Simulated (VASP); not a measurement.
# TiTc (Pm-3m) in VASP: further runs, part 2 of 4

VASP 6.6.1.

## (3) Electric field gradients, PBEsol (14.74 Å³/atom)

This run uses another cell than the first one, of 14.74 Å³/atom.

INCAR

```
PREC = Accurate
ENCUT = 520
EDIFF = 1E-8
ISMEAR = -1
SIGMA = 0.08
LREAL = F
LASPH = T
NELM = 80
ALGO = Normal
ISIF = 2
LWAVE = F
LCHARG = F
GGA = PS
LEFG = T
NBANDS = 20
```

KPOINTS

```
Automatic mesh
0
Gamma
  12 12 12
```

POSCAR

```
TiTc
1.0
    3.0891268879      0.0000000000      0.0000000000
    0.0000000000      3.0891268879      0.0000000000
    0.0000000000      0.0000000000      3.0891268879
Ti Tc
1 1
Direct
    0.5000000000      0.5000000000      0.5000000000
    0.0000000000      0.0000000000      0.0000000000
```

Potentials or basis: VASP PAW PBE potentials, release 64 (Ti_sv, Tc_pv).

On the command line:

```
> cat potpaw_PBE.64/Ti_sv/POTCAR potpaw_PBE.64/Tc_pv/POTCAR > POTCAR
> mpirun -np 1 vasp_std > vasp.out
```

OUTCAR:

```text
PREC = Accurate
   ENCUT = 520
   EDIFF = 1E-8
   ISMEAR = -1
   LREAL = F
   LASPH = T
   NELM = 80
   ISIF = 2
   GGA = PS

 ion  position               nearest neighbor table
   1  0.500  0.500  0.500-   2 2.68   2 2.68   2 2.68   2 2.68   2 2.68   2 2.68   2 2.68   2 2.68

   2  0.000  0.000  0.000-   1 2.68   1 2.68   1 2.68   1 2.68   1 2.68   1 2.68   1 2.68   1 2.68

  LATTYP: Found a simple cubic cell.
 ALAT       =     3.0891268879

  Lattice vectors:

 A1 = (   3.0891268879,   0.0000000000,   0.0000000000)
 A2 = (   0.0000000000,   3.0891268879,   0.0000000000)
 A3 = (   0.0000000000,   0.0000000000,   3.0891268879)

Analysis of symmetry for initial positions (statically):
=====================================================================
 Subroutine PRICEL returns:
 Original cell was already a primitive cell.

 Routine SETGRP: Setting up the symmetry group for a
 simple cubic supercell.

 Subroutine GETGRP returns: Found 48 space group operations
 (whereof 48 operations were pure point group operations)
 out of a pool of 48 trial point group operations.

The static configuration has the point symmetry O_h .

Analysis of symmetry for dynamics (positions and initial velocities):
=====================================================================
 Subroutine PRICEL returns:
 Original cell was already a primitive cell.

 Routine SETGRP: Setting up the symmetry group for a
 simple cubic supercell.

 Subroutine GETGRP returns: Found 48 space group operations
 (whereof 48 operations were pure point group operations)
 out of a pool of 48 trial point group operations.

The dynamic configuration has the point symmetry O_h .

 Subroutine INISYM returns: Found 48 space group operations
 (whereof 48 operations are pure point group operations),
 and found     1 'primitive' translations

----------------------------------------------------------------------------------------

                                     Primitive cell

  volume of cell :      29.4786

  direct lattice vectors                    reciprocal lattice vectors
     3.089126888  0.000000000  0.000000000     0.323716065  0.000000000  0.000000000
     0.000000000  3.089126888  0.000000000     0.000000000  0.323716065  0.000000000
     0.000000000  0.000000000  3.089126888     0.000000000  0.000000000  0.323716065

  length of vectors
     3.089126888  3.089126888  3.089126888     0.323716065  0.323716065  0.323716065

  position of ions in fractional coordinates (direct lattice)
     0.500000000  0.500000000  0.500000000
     0.000000000  0.000000000  0.000000000

  ion indices of the primitive-cell ions
   primitive index   ion index
                 1           1
                 2           2

----------------------------------------------------------------------------------------

 KPOINTS: Automatic mesh

Automatic generation of k-mesh.
 Grid dimensions read from file:
 generate k-points for:   12   12   12

 Generating k-lattice:

[... 67 lines left out ...]
   ISIF   =      2    stress and relaxation
   ISYM   =      2    0-nonsym 1-usesym 2-fastsym
   POTIM  = 0.5000    time-step for ionic-motion
   TEBEG  =    0.0;   TEEND  =   0.0 temperature during run
   PSTRESS=    0.0 pullay stress
   NELECT =      25.0000    total number of electrons
   NUPDOWN=      -1.0000    fix difference up-down
   EMIN   =  10.00;   EMAX   =-10.00  energy-range for DOS
   EFERMI =   0.00;   METHOD = LEGACY
   ISMEAR =    -1;   SIGMA  =   0.08  broadening in eV -4-tet -1-fermi 0-gaus
   EFERMI_NEDOS =   21; number of points for ismear=-14 and -15
   IALGO  =     38    algorithm
   IMIX   =      4    mixing-type and parameters
     AMIX     =   0.40;   BMIX     =  1.00
     AMIX_MAG =   1.60;   BMIX_MAG =  1.00
  volume/ion in A,a.u.               =      14.74        99.47
  Fermi-wavevector in a.u.,A,eV,Ry     =   1.549598  2.928316 32.671049  2.401254
  Thomas-Fermi vector in A             =   2.654382
   LORBIT       =      0    0 simple, 1 ext, 2 COOP (PROOUT), +10 PAW based schemes
   GGA     = PS    functional components
   LHFCALC =     F    Hartree Fock is set to
   AEXX    =    0.0000 exact exchange contribution
   IVDW    =     0    specifies the selected vdW correction
   LEPSILON=     F    determine dielectric tensor
   LRPA    =     F    only Hartree local field effects (RPA)
 non-spin polarized calculation
  energy-cutoff  :      520.00
  volume of cell :       29.48
 maximum number of plane-waves:       840
 NGX is ok and might be reduce to    24
   NGX = 11   NGY = 11   NGZ = 11

 number of electron      25.0000003 magnetization

 Free energy of the ion-electron system (eV)
  ---------------------------------------------------
  ext. energy  EPLUGINS =         0.00000000
  ---------------------------------------------------
  free energy    TOTEN  =       -20.58910681 eV

  energy without entropy =      -20.55564565  energy(sigma->0) =      -20.57237623

 E-fermi :  10.6370     XC(G=0): -13.1125

 val. band max:       10.6290482000   @ k =   0.5000   0.0833   0.0833
 cond. band min:      10.6794726775   @ k =   0.5000   0.3333   0.2500
 fundamental gap:      0.0504244775
 Fermi energy:        10.6370039699

 k-point     1 :       0.0000    0.0000    0.0000
  band No.  band energies     occupation
      1     -45.3920      2.00000
      2     -27.4050      2.00000
      3     -27.4050      2.00000
      4     -27.4050      2.00000
      5     -21.6221      2.00000
      6     -21.6221      2.00000
[... 541 lines left out ...]
     19      15.6867      0.00000
     20      21.8598      0.00000

 [... further k-points ...]

------------------------ aborting loop because EDIFF is reached ----------------------------------------

  FORCE on cell =-STRESS in cart. coord.  units (eV):
  Direction    XX          YY          ZZ          XY          YZ          ZX
  --------------------------------------------------------------------------------------
  -------------------------------------------------------------------------------------
  Total       -0.8205615     -0.8205615     -0.8205615      0.0000000      0.0000000     -0.0000000
  in kB      -44.5979061    -44.5979061    -44.5979061      0.0000000      0.0000000     -0.0000000
  external PRESSURE =     -44.5979061 kB  Pullay stress =       0.0000000 kB

 VOLUME and BASIS-vectors are now :
 -----------------------------------------------------------------------------
  energy-cutoff  :      520.00
  volume of cell :       29.48
      direct lattice vectors                 reciprocal lattice vectors
     3.089126888  0.000000000  0.000000000     0.323716065  0.000000000  0.000000000
     0.000000000  3.089126888  0.000000000     0.000000000  0.323716065  0.000000000
     0.000000000  0.000000000  3.089126888     0.000000000  0.000000000  0.323716065

 POSITION                                       TOTAL-FORCE (eV/Angst)
 -----------------------------------------------------------------------------------
      1.54456      1.54456      1.54456         0.000000      0.000000      0.000000
      0.00000      0.00000      0.00000         0.000000      0.000000      0.000000
 -----------------------------------------------------------------------------------
    total drift:                                0.000000      0.000000     -0.000000

  FREE ENERGIE OF THE ION-ELECTRON SYSTEM (eV)
  ---------------------------------------------------
  free  energy   TOTEN  =       -20.5891068059 eV

  energy  without entropy=      -20.5556456489  energy(sigma->0) =      -20.57237623

 Electric field gradients (V/A^2)
---------------------------------------------------------------------
 ion       V_xx      V_yy      V_zz      V_xy      V_xz      V_yz
---------------------------------------------------------------------
   1      -0.000    -0.000     0.000    -0.000    -0.000    -0.000
   2      -0.000    -0.000     0.000    -0.000     0.000     0.000
---------------------------------------------------------------------

 Electric field gradients after diagonalization (V/A^2)
 (convention: |V_zz| > |V_xx| > |V_yy|)
----------------------------------------------------------------------
 ion       V_xx      V_yy      V_zz     asymmetry (V_yy - V_xx)/ V_zz
----------------------------------------------------------------------
   1      -0.000     0.000    -0.000      -1.373
   2      -0.000     0.000    -0.000      -0.298
----------------------------------------------------------------------

           NMR quadrupolar parameters

 Cq : quadrupolar parameter    Cq=e*Q*V_zz/h
 eta: asymmetry parameters     (V_yy - V_xx)/ V_zz
 Q  : nuclear electric quadrupole moment in mb (millibarn)
----------------------------------------------------------------------
 ion       Cq(MHz)       eta       Q (mb)
----------------------------------------------------------------------
   1      -0.000      -1.373       1.000
   2      -0.000      -0.298       1.000
----------------------------------------------------------------------
```

OSZICAR:

```text
N       E                     dE             d eps       ncg     rms          rms(c)
DAV:   1     0.297715440790E+03    0.29772E+03   -0.13356E+04  3400   0.143E+03
DAV:   2    -0.337216987048E+01   -0.30109E+03   -0.29316E+03  3504   0.431E+02
DAV:   3    -0.220068044023E+02   -0.18635E+02   -0.18283E+02  5664   0.104E+02
DAV:   4    -0.226438330666E+02   -0.63703E+00   -0.63398E+00  3992   0.150E+01
DAV:   5    -0.226626124502E+02   -0.18779E-01   -0.18777E-01  4236   0.219E+00    0.191E+01
DAV:   6    -0.212819497618E+02    0.13807E+01   -0.89534E+00  3600   0.282E+01    0.108E+01
DAV:   7    -0.208993700418E+02    0.38258E+00   -0.83346E+00  3800   0.190E+01    0.491E+00
DAV:   8    -0.205857944704E+02    0.31358E+00   -0.13748E+00  3940   0.887E+00    0.156E+00
DAV:   9    -0.205893178810E+02   -0.35234E-02   -0.79040E-02  3856   0.217E+00    0.540E-01
DAV:  10    -0.205890514429E+02    0.26644E-03   -0.66670E-03  4064   0.810E-01    0.874E-02
DAV:  11    -0.205891808631E+02   -0.12942E-03   -0.44054E-04  4184   0.190E-01    0.651E-02
DAV:  12    -0.205891069717E+02    0.73891E-04   -0.24735E-04  3892   0.947E-02    0.133E-02
DAV:  13    -0.205891062779E+02    0.69387E-06   -0.10779E-05  3944   0.282E-02    0.425E-03
DAV:  14    -0.205891068143E+02   -0.53648E-06   -0.11901E-06  3820   0.931E-03    0.128E-03
DAV:  15    -0.205891068059E+02    0.84387E-08   -0.97759E-08  3960   0.232E-03
   1 F= -.20589107E+02 E0= -.20572376E+02  d E =-.334612E-01
```

stdout:

```text
POSCAR found type information on POSCAR TiTc
 POSCAR found :  2 types and       2 ions
 scaLAPACK will be used
 -----------------------------------------------------------------------------
|                                                                             |
|                                                                             |
|     You enforced a specific xc type in the INCAR file but a different       |
|     I HOPE YOU KNOW WHAT YOU ARE DOING!                                     |
|                                                                             |
 -----------------------------------------------------------------------------

 LDA part: xc-table for (Slater+PW92), standard interpolation
 POSCAR, INCAR and KPOINTS ok, starting setup
 FFT: planning ... GRIDC
 FFT: planning ... GRID_SOFT
 FFT: planning ... GRID
 WAVECAR not read
 entering main loop
ion   1

ion   2
```

Wall time 20 s (1 thread of Intel Xeon Platinum 8559C (Emerald Rapids), shared host); peak memory 0.17 GiB.

What came out:

* Free energy: -20.5891 eV
* Pressure: -4.5 GPa
* Band gap on the k mesh: zero (an odd number of electrons rules out a gap without spin polarisation)
* Largest electric field gradient by atom: under 0.05 V/Å² on every atom

Caveat: the cell stands under tension; the PAW data sets were made with another functional, which shifts forces and pressure a little.

[end of part 2 of 4]

The gap in the log of VASP goes by the Fermi energy; the results here count the filled bands.